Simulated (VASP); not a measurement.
# TlBi2: how cutoff and mesh change the relaxed cell, part 2 of 2

How far does the relaxed cell of TlBi2 depend on cutoff and k mesh? The starting structure is a computed structure from the Materials Project. The first relaxation on each setting starts from this cell expanded by 3 % in volume.

VASP 6.6.1.

Results so far: reference 30.54 Å³ an atom; a cutoff of 240 eV 29.93 Å³ an atom; a 4×4×6 mesh 30.80 Å³ an atom.

### 5. Relaxation with a cutoff of 600 eV (continued)

Level of this step: PBEsol; plane waves and PAW (Bi_d, Tl_d) (VASP).

OUTCAR, selected parts (step 5):

```text
  Total        0.0092343      0.0092343      0.0093342     -0.0000000      0.0000000      0.0000000
  in kB        0.1615345      0.1615345      0.1632827     -0.0000000      0.0000000      0.0000000
  external PRESSURE =       0.1621173 kB  Pullay stress =       0.0000000 kB

 POSITION                                       TOTAL-FORCE (eV/Angst)
 -----------------------------------------------------------------------------------
     -0.00000      3.23371      1.68564         0.000000      0.000000     -0.000000
      2.80047      1.61685      1.68564        -0.000000     -0.000000      0.000000
      0.00000      0.00000     -0.00000        -0.000000      0.000000      0.000000
 -----------------------------------------------------------------------------------
    total drift:                               -0.000000      0.000000     -0.000000

  FREE ENERGIE OF THE ION-ELECTRON SYSTEM (eV)
  ---------------------------------------------------
  free  energy   TOTEN  =       -11.3219879490 eV

  energy  without entropy=      -11.3209951328  energy(sigma->0) =      -11.32165701

[... 2 parts as in an earlier step ...]

[... 2 further parts left out ...]
[key lines of the parts left out:]
E-fermi :   7.2763
```

With a cutoff of 600 eV the cell ends at 30.530 Å³ an atom, -0.03 % from the reference.

### 6. Relaxation with a 10×10×14 mesh

Against step 2 the input has a 10×10×14 mesh. This run starts from the cell of an earlier relaxation, which isn't shown; the restart sets up the plane waves anew.

File INCAR:

```
SYSTEM = TlBi2
PREC = Accurate
ENCUT = 450
EDIFF = 1E-06
NELM = 100
ISMEAR = 1
SIGMA = 0.15
LREAL = .FALSE.
ALGO = Normal
GGA = PS
NBANDS = 27
LORBIT = 11
LWAVE = .FALSE.
LCHARG = .FALSE.
KPAR = 2
IBRION = 2
NSW = 50
ISIF = 3
EDIFFG = -0.004
```

File POSCAR:

```
TlBi2
1.0
    5.6346330912      0.0000000000      0.0000000000
   -2.8173165456      4.8797353980      0.0000000000
    0.0000000000      0.0000000000      3.3280962797
Bi Tl
2 1
Direct
    0.3333333333      0.6666666667      0.5000000000
    0.6666666667      0.3333333333      0.5000000000
    0.0000000000      0.0000000000      0.0000000000
```

File KPOINTS:

```
Automatic mesh
0
Gamma
10 10 14
0 0 0
```

Potentials, in the order of the species: Bi_d and Tl_d (PBE family, release 64).

On the command line:

```
> mpirun -np 2 vasp_std
```

What it wrote:

```text
[... set-up lines as in an earlier step ...]
 entering main loop
       N       E                     dE             d eps       ncg     rms          rms(c)
DAV:   1     0.401774395952E+03    0.40177E+03   -0.20836E+04  6048   0.164E+03
DAV:   2     0.231586987026E+02   -0.37862E+03   -0.37239E+03  6101   0.453E+02
DAV:   3    -0.101541538851E+02   -0.33313E+02   -0.32727E+02  7179   0.150E+02
DAV:   4    -0.113308960412E+02   -0.11767E+01   -0.11711E+01  7013   0.286E+01
[...]
DAV:   9    -0.113366947968E+02   -0.58832E-05   -0.20197E-04  7550   0.883E-02    0.166E-02
DAV:  10    -0.113366959512E+02   -0.11544E-05   -0.24325E-05  7093   0.531E-02    0.389E-03
DAV:  11    -0.113366955191E+02    0.43215E-06   -0.17473E-06  3778   0.129E-02
   1 F= -.11336696E+02 E0= -.11336862E+02  d E =-.113367E+02
[...]
N       E                     dE             d eps       ncg     rms          rms(c)
DAV:   1    -0.113368732721E+02   -0.17732E-03   -0.44805E-03  6543   0.807E-01    0.694E-02
DAV:   2    -0.113367292379E+02    0.14403E-03   -0.29683E-04  6449   0.203E-01    0.267E-02
DAV:   3    -0.113367039000E+02    0.25338E-04   -0.10534E-04  6654   0.118E-01    0.110E-02
DAV:   4    -0.113367024902E+02    0.14098E-05   -0.60264E-06  5408   0.147E-02    0.162E-03
DAV:   5    -0.113367023866E+02    0.10362E-06   -0.15355E-06  3327   0.135E-02
   2 F= -.11336702E+02 E0= -.11336865E+02  d E =-.686754E-05
 trial-energy change:   -0.000007  1 .order   -0.000005   -0.000007   -0.000002
 step:   1.5174(harm=  1.5174)  dis= 0.00000  next Energy=   -11.336701 (dE=-0.525E-05)
 reached required accuracy - stopping structural energy minimisation
```

It took 42 s on 2 MPI ranks of Intel Xeon 6975P-C (Granite Rapids), shared host; peak memory 0.65 GiB; 83 s of CPU time.

Parts of OUTCAR (step 6):

```text
  Total        0.0044240      0.0044240      0.0033111      0.0000000     -0.0000000     -0.0000000
  in kB        0.0774146      0.0774146      0.0579401      0.0000000     -0.0000000     -0.0000000
  external PRESSURE =       0.0709231 kB  Pullay stress =       0.0000000 kB

 POSITION                                       TOTAL-FORCE (eV/Angst)
 -----------------------------------------------------------------------------------
     -0.00000      3.25382      1.66433         0.000000      0.000000      0.000000
      2.81789      1.62691      1.66433        -0.000000     -0.000000      0.000000
      0.00000     -0.00000      0.00000        -0.000000     -0.000000      0.000000
 -----------------------------------------------------------------------------------
    total drift:                               -0.000000      0.000000      0.000000

  FREE ENERGIE OF THE ION-ELECTRON SYSTEM (eV)
  ---------------------------------------------------
  free  energy   TOTEN  =       -11.3367023866 eV

  energy  without entropy=      -11.3371907913  energy(sigma->0) =      -11.33686519

[... 1 part as in an earlier step ...]

[... 3 further parts left out ...]
[key lines of the parts left out:]
E-fermi :   7.3563
```

With a 10×10×14 mesh the cell ends at 30.520 Å³ an atom, -0.06 % from the reference, a by +0.6 % and c by -1.3 %.

### 7. All runs side by side

| run | volume (Å³/atom) | change (%) | pressure left (GPa) | core minutes |
| --- | --- | --- | --- | --- |
| reference | 30.54 | - | 0.0 | 5.03 |
| a cutoff of 240 eV | 29.928 | -2.0 | -0.01 | 2.05 |
| a 4×4×6 mesh | 30.802 | 0.86 | 0.01 | 1.15 |
| a cutoff of 600 eV | 30.53 | -0.03 | 0.02 | 6.47 |
| a 10×10×14 mesh | 30.52 | -0.06 | 0.01 | 5.47 |

Core minutes are wall time times ranks, summed over the relaxations behind a row (those for a bulk modulus apart), on shared hosts.

### 8. Summary of results

| Property | Result |
| --- | --- |
| volume of the reference | 30.54 Å³/atom |
| volume against the reference, a cutoff of 240 eV | -2.00 % |
| volume against the reference, a 4×4×6 mesh | +0.86 % |
| volume against the reference, a cutoff of 600 eV | -0.03 % |
| volume against the reference, a 10×10×14 mesh | -0.06 % |

What this shows: The volume moves most with a cutoff of 240 eV: -2.00 % against the reference (450 eV, 8×8×10 mesh). On finer settings it changes by -0.03 % with a cutoff of 600 eV and -0.06 % with a 10×10×14 mesh. The axes move most with a 10×10×14 mesh: a by +0.6 % and c by -1.3 %, which partly cancels in the volume. A cell that shrinks at the lower cutoff is the usual mark of Pulay stress, the error that a plane-wave basis makes when it is kept while the volume changes. Further runs on this material are not shown.

[Lines on the potential files, build, host, timing and source positions are cut from VASP's logs without a mark.]

[Logs are printed without paths, hosts, clocks, repeated set-up lines and the standing remarks that a program may print on its own settings, such as how far it seeks lower states.]

[Hosts, paths, dates, database ids (printed as entryN), source tags and the programs' standing remarks are cut or masked in the printed files.]
